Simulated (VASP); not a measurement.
# TaRu (P4/mmm) in VASP: notebook

The runs below take TaRu through single point, with PBEsol.

All numbers are computed with VASP 6.6.1; they aren't measurements. Logs are shortened: lines on timing, memory, paths and dates and some standing lists are left out, and cuts for length are marked.

## Step 1: The cell of the first run

Symmetry: P4/mmm, No. 123, tetragonal system. Conventional cell: a = 3.068 Å, b = 3.068 Å, c = 3.437 Å, α = 90.00°, β = 90.00°, γ = 90.00°. Within 3.6 Å of Ta (site symmetry 4/mmm) lie 8 Ru at 2.77 Å and 6 Ta at 3.07 to 3.44 Å. Within 3.6 Å of Ru (site symmetry 4/mmm) lie 8 Ta at 2.77 Å and 6 Ru at 3.07 to 3.44 Å.

## Step 2: Single point, PBEsol, collinear spin, ferromagnetic start (16.18 Å³/atom)

INCAR reads:

```
  PREC = Accurate
  ENCUT = 520
  EDIFF = 1E-7
  ISMEAR = 0
  SIGMA = 0.15
  LREAL = F
  LASPH = T
  NELM = 150
  ALGO = Normal
  ISIF = 2
  LWAVE = F
  LCHARG = T
  ISPIN = 2
  MAGMOM = 0 1.35
  LORBIT = 11
  NUPDOWN = 1.35
  LMAXMIX = 4
  GGA = PS
  LELF = T
  LVHAR = T
  NBANDS = 24
```

KPOINTS reads:

```
Automatic mesh
0
Gamma
  16 16 14
```

POSCAR reads:

```
TaRu
1.0
    3.0681760071      0.0000000000      0.0000000000
    0.0000000000      3.0681760071      0.0000000000
    0.0000000000      0.0000000000      3.4373292346
Ta Ru
1 1
Direct
    0.5000000000      0.5000000000      0.5000000000
    0.0000000000      0.0000000000      0.0000000000
```

Potentials or basis: VASP PAW PBE potentials, release 64 (Ta_pv, Ru_pv).

The run is started by

```bash
$ cat potpaw_PBE.64/Ta_pv/POTCAR potpaw_PBE.64/Ru_pv/POTCAR > POTCAR
$ mpirun -np 1 vasp_std > vasp.out
```

OUTCAR:

```text
PREC = Accurate
   ENCUT = 520
   EDIFF = 1E-7
   ISMEAR = 0
   LREAL = F
   LASPH = T
   NELM = 150
   ISIF = 2
   ISPIN = 2
   LORBIT = 11
   NUPDOWN = 1.35
   GGA = PS

 ion  position               nearest neighbor table
   1  0.500  0.500  0.500-   2 2.77   2 2.77   2 2.77   2 2.77   2 2.77   2 2.77   2 2.77   2 2.77

   2  0.000  0.000  0.000-   1 2.77   1 2.77   1 2.77   1 2.77   1 2.77   1 2.77   1 2.77   1 2.77

  LATTYP: Found a simple tetragonal cell.
 ALAT       =     3.0681760071
 C/A-ratio  =     1.1203168354

  Lattice vectors:

 A1 = (   3.0681760071,   0.0000000000,   0.0000000000)
 A2 = (   0.0000000000,   3.0681760071,   0.0000000000)
 A3 = (   0.0000000000,   0.0000000000,   3.4373292346)

Analysis of symmetry for initial positions (statically):
=====================================================================
 Subroutine PRICEL returns:
 Original cell was already a primitive cell.

 Routine SETGRP: Setting up the symmetry group for a
 simple tetragonal supercell.

 Subroutine GETGRP returns: Found 16 space group operations
 (whereof 16 operations were pure point group operations)
 out of a pool of 16 trial point group operations.

The static configuration has the point symmetry D_4h.

Analysis of symmetry for dynamics (positions and initial velocities):
=====================================================================
 Subroutine PRICEL returns:
 Original cell was already a primitive cell.

 Routine SETGRP: Setting up the symmetry group for a
 simple tetragonal supercell.

 Subroutine GETGRP returns: Found 16 space group operations
 (whereof 16 operations were pure point group operations)
 out of a pool of 16 trial point group operations.

The dynamic configuration has the point symmetry D_4h.

Analysis of structural, dynamic, and magnetic symmetry:
=====================================================================
 Subroutine PRICEL returns:
 Original cell was already a primitive cell.

 Routine SETGRP: Setting up the symmetry group for a
 simple tetragonal supercell.

 Subroutine GETGRP returns: Found 16 space group operations
 (whereof 16 operations were pure point group operations)
 out of a pool of 16 trial point group operations.

The overall configuration has the point symmetry D_4h.

 Subroutine INISYM returns: Found 16 space group operations
 (whereof 16 operations are pure point group operations),
 and found     1 'primitive' translations

----------------------------------------------------------------------------------------

                                     Primitive cell

  volume of cell :      32.3580

  direct lattice vectors                    reciprocal lattice vectors
     3.068176007  0.000000000  0.000000000     0.325926543  0.000000000  0.000000000
     0.000000000  3.068176007  0.000000000     0.000000000  0.325926543  0.000000000
     0.000000000  0.000000000  3.437329235     0.000000000  0.000000000  0.290923543

  length of vectors
     3.068176007  3.068176007  3.437329235     0.325926543  0.325926543  0.290923543

  position of ions in fractional coordinates (direct lattice)
     0.500000000  0.500000000  0.500000000
     0.000000000  0.000000000  0.000000000

  ion indices of the primitive-cell ions
   primitive index   ion index
                 1           1
                 2           2

----------------------------------------------------------------------------------------

 KPOINTS: Automatic mesh

Automatic generation of k-mesh.
 Grid dimensions read from file:
 generate k-points for:   16   16   14

 Generating k-lattice:

  Cartesian coordinates                     Fractional coordinates (reciprocal lattice)
     0.020370409  0.000000000  0.000000000     0.062500000  0.000000000  0.000000000
     0.000000000  0.020370409  0.000000000     0.000000000  0.062500000  0.000000000
     0.000000000  0.000000000  0.020780253     0.000000000  0.000000000  0.071428571

  Length of vectors
     0.020370409  0.020370409  0.020780253

  Shift w.r.t. Gamma in fractional coordinates (k-lattice)
     0.000000000  0.000000000  0.000000000

 Subroutine IBZKPT returns following result:
 ===========================================

 Found    360 irreducible k-points:

 Following reciprocal coordinates:
            Coordinates               Weight
  0.000000  0.000000  0.000000      1.000000
  0.062500  0.000000  0.000000      4.000000
  0.125000  0.000000  0.000000      4.000000
  0.187500  0.000000  0.000000      4.000000
  0.250000  0.000000  0.000000      4.000000
  0.312500  0.000000  0.000000      4.000000
[... 16 lines left out ...]
  0.437500  0.125000  0.000000      8.000000
  0.500000  0.125000  0.000000      4.000000
 [... further k-points ...]
   k-points           NKPTS =    360   k-points in BZ     NKDIM =    360   number of bands    NBANDS=     24
   number of dos      NEDOS =    301   number of ions     NIONS =      2
   total plane-waves  NPLWV =  16128
   dimension x,y,z NGX =    24 NGY =   24 NGZ =   28
   dimension x,y,z NGXF=    48 NGYF=   48 NGZF=   56
   ions per type =               1   1
   NGX,Y,Z   is equivalent  to a cutoff of  13.00, 13.00, 13.54 a.u.
   NGXF,Y,Z  is equivalent  to a cutoff of  26.01, 26.01, 27.08 a.u.
 SYSTEM =  unknown system
   PREC   = accura    normal or accurate (medium, high low for compatibility)
   ISTART =      0    job   : 0-new  1-cont  2-samecut
   ICHARG =      2    charge: 1-file 2-atom 10-const
   ISPIN  =      2    spin polarized calculation?
   LNONCOLLINEAR =      F non collinear calculations
   LSORBIT =      F    spin-orbit coupling
   LASPH  =      T    aspherical Exc in radial PAW
   ENCUT  =  520.0 eV  38.22 Ry    6.18 a.u.   5.70  5.70  6.39*2*pi/ulx,y,z
   NELM   =    150;   NELMIN=  2; NELMDL= -5     # of ELM steps
   EDIFF  = 0.1E-06   stopping-criterion for ELM
   LREAL  =      F    real-space projection
   EDIFFG = 0.1E-05   stopping-criterion for IOM
   NSW    =      0    number of steps for IOM
   IBRION =     -1    ionic relax: 0-MD 1-quasi-New 2-CG
   NFREE  =      0    steps in history (QN), initial steepest desc. (CG)
   ISIF   =      2    stress and relaxation
   ISYM   =      2    0-nonsym 1-usesym 2-fastsym
   POTIM  = 0.5000    time-step for ionic-motion
   TEBEG  =    0.0;   TEEND  =   0.0 temperature during run
   PSTRESS=    0.0 pullay stress
   NELECT =      25.0000    total number of electrons
   NUPDOWN=       1.3500    fix difference up-down
   EMIN   =  10.00;   EMAX   =-10.00  energy-range for DOS
   EFERMI =   0.00;   METHOD = LEGACY
   ISMEAR =     0;   SIGMA  =   0.15  broadening in eV -4-tet -1-fermi 0-gaus
   EFERMI_NEDOS =   21; number of points for ismear=-14 and -15
   IALGO  =     38    algorithm
   IMIX   =      4    mixing-type and parameters
     AMIX     =   0.40;   BMIX     =  1.00
     AMIX_MAG =   1.60;   BMIX_MAG =  1.00
  volume/ion in A,a.u.               =      16.18       109.18
  Fermi-wavevector in a.u.,A,eV,Ry     =   1.502199  2.838745 30.702952  2.256603
  Thomas-Fermi vector in A             =   2.613471
   LORBIT       =     11    0 simple, 1 ext, 2 COOP (PROOUT), +10 PAW based schemes
   GGA     = PS    functional components
   LHFCALC =     F    Hartree Fock is set to
   AEXX    =    0.0000 exact exchange contribution
   IVDW    =     0    specifies the selected vdW correction
   LEPSILON=     F    determine dielectric tensor
   LRPA    =     F    only Hartree local field effects (RPA)
 spin polarized calculation
 Gauss-broadening in eV      SIGMA  =   0.15
  energy-cutoff  :      520.00
  volume of cell :       32.36
 maximum number of plane-waves:       888
 NGX is ok and might be reduce to    24
   NGX = 11   NGY = 11   NGZ = 13

 number of electron      25.0000006 magnetization       1.3500001

 Free energy of the ion-electron system (eV)
  ---------------------------------------------------
  ext. energy  EPLUGINS =         0.00000000
  ---------------------------------------------------
  free energy    TOTEN  =       -22.90281776 eV

  energy without entropy =      -22.88346691  energy(sigma->0) =      -22.89314234

 E-fermi :   7.8958     XC(G=0): -13.2550

 val. band max:        9.2350107495   @ k =   0.1250   0.1250   0.0000
 cond. band min:       7.8979287689   @ k =   0.0625   0.0000   0.2143
 fundamental gap:     -1.3370819806
 Fermi energy:         9.2355318690

 spin component 1

 k-point     1 :       0.0000    0.0000    0.0000
  band No.  band energies     occupation
      1     -34.2629      1.00000
      2     -34.1401      1.00000
      3     -34.1401      1.00000
      4     -26.0034      1.00000
      5     -25.8402      1.00000
      6     -25.8402      1.00000
[... 16 lines left out ...]
     23      22.9352      0.00000
     24      24.8795      0.00000
[... 598 lines left out ...]
      2     -34.2338      1.00000
      3     -34.1447      1.00000
      4     -26.2787      1.00000
      5     -25.9900      1.00000
      6     -25.8784      1.00000
[... 16 lines left out ...]
     23      23.9267      0.00000
     24      24.5675      0.00000

 [... further k-points ...]

 spin component 2

 k-point     1 :       0.0000    0.0000    0.0000
  band No.  band energies     occupation
      1     -33.7473      1.00000
      2     -33.6874      1.00000
      3     -33.6874      1.00000
      4     -25.7522      1.00000
      5     -25.5595      1.00000
      6     -25.5595      1.00000
[... 16 lines left out ...]
     23      23.3004      0.00000
     24      25.2810      0.00000
[... 598 lines left out ...]
      2     -33.7173      1.00000
      3     -33.6919      1.00000
      4     -25.9869      1.00000
      5     -25.7402      1.00000
      6     -25.5966      1.00000
[... 16 lines left out ...]
     23      24.3512      0.00000
     24      24.9160      0.00000

 [... further k-points ...]
[... 5 lines left out ...]
  --------------------------------------------------------------------------------------
  -------------------------------------------------------------------------------------
  Total       -1.7332155     -1.7332155     -1.5162920      0.0000000      0.0000000      0.0000000
  in kB      -85.8186105    -85.8186105    -75.0778354      0.0000000      0.0000000      0.0000000
  external PRESSURE =     -82.2383521 kB  Pullay stress =       0.0000000 kB

 VOLUME and BASIS-vectors are now :
 -----------------------------------------------------------------------------
  energy-cutoff  :      520.00
  volume of cell :       32.36
      direct lattice vectors                 reciprocal lattice vectors
     3.068176007  0.000000000  0.000000000     0.325926543  0.000000000  0.000000000
     0.000000000  3.068176007  0.000000000     0.000000000  0.325926543  0.000000000
     0.000000000  0.000000000  3.437329235     0.000000000  0.000000000  0.290923543

 POSITION                                       TOTAL-FORCE (eV/Angst)
 -----------------------------------------------------------------------------------
      1.53409      1.53409      1.71866         0.000000      0.000000      0.000000
      0.00000      0.00000      0.00000         0.000000      0.000000      0.000000
 -----------------------------------------------------------------------------------
    total drift:                                0.000000      0.000000     -0.000000

  FREE ENERGIE OF THE ION-ELECTRON SYSTEM (eV)
  ---------------------------------------------------
  free  energy   TOTEN  =       -22.9028177595 eV

  energy  without entropy=      -22.8834669142  energy(sigma->0) =      -22.89314234

 total charge

# of ion       s       p       d       tot
------------------------------------------
    1        0.372   6.195   2.249   8.816
    2        0.389   6.262   6.038  12.689
--------------------------------------------------
tot          0.761  12.457   8.287  21.505

 magnetization (x)

# of ion       s       p       d       tot
------------------------------------------
    1        0.009   0.025   0.421   0.454
    2        0.017   0.041   0.589   0.647
--------------------------------------------------
tot          0.025   0.066   1.010   1.101
```

It took 12 min on 1 thread of Intel Xeon 8259CL, shared host; peak memory 0.49 GiB.

What came out:

* Free energy: -22.9028 eV
* Pressure: -8.2 GPa
* Net moment: 1.35 μB per cell
* Site moments: Ta +0.45; Ru +0.65 μB
* Valence electrons inside the program's atomic spheres: Ta 8.82; Ru 12.69

Caveat: the cell stands under tension; the PAW data sets were made with another functional, which shifts forces and pressure a little; spin-orbit coupling is left out, which moves the levels of the heavy elements; the total moment is fixed, so each spin has its own Fermi level and the state may be an excited one.

(Part 1 of 2 ends here.)
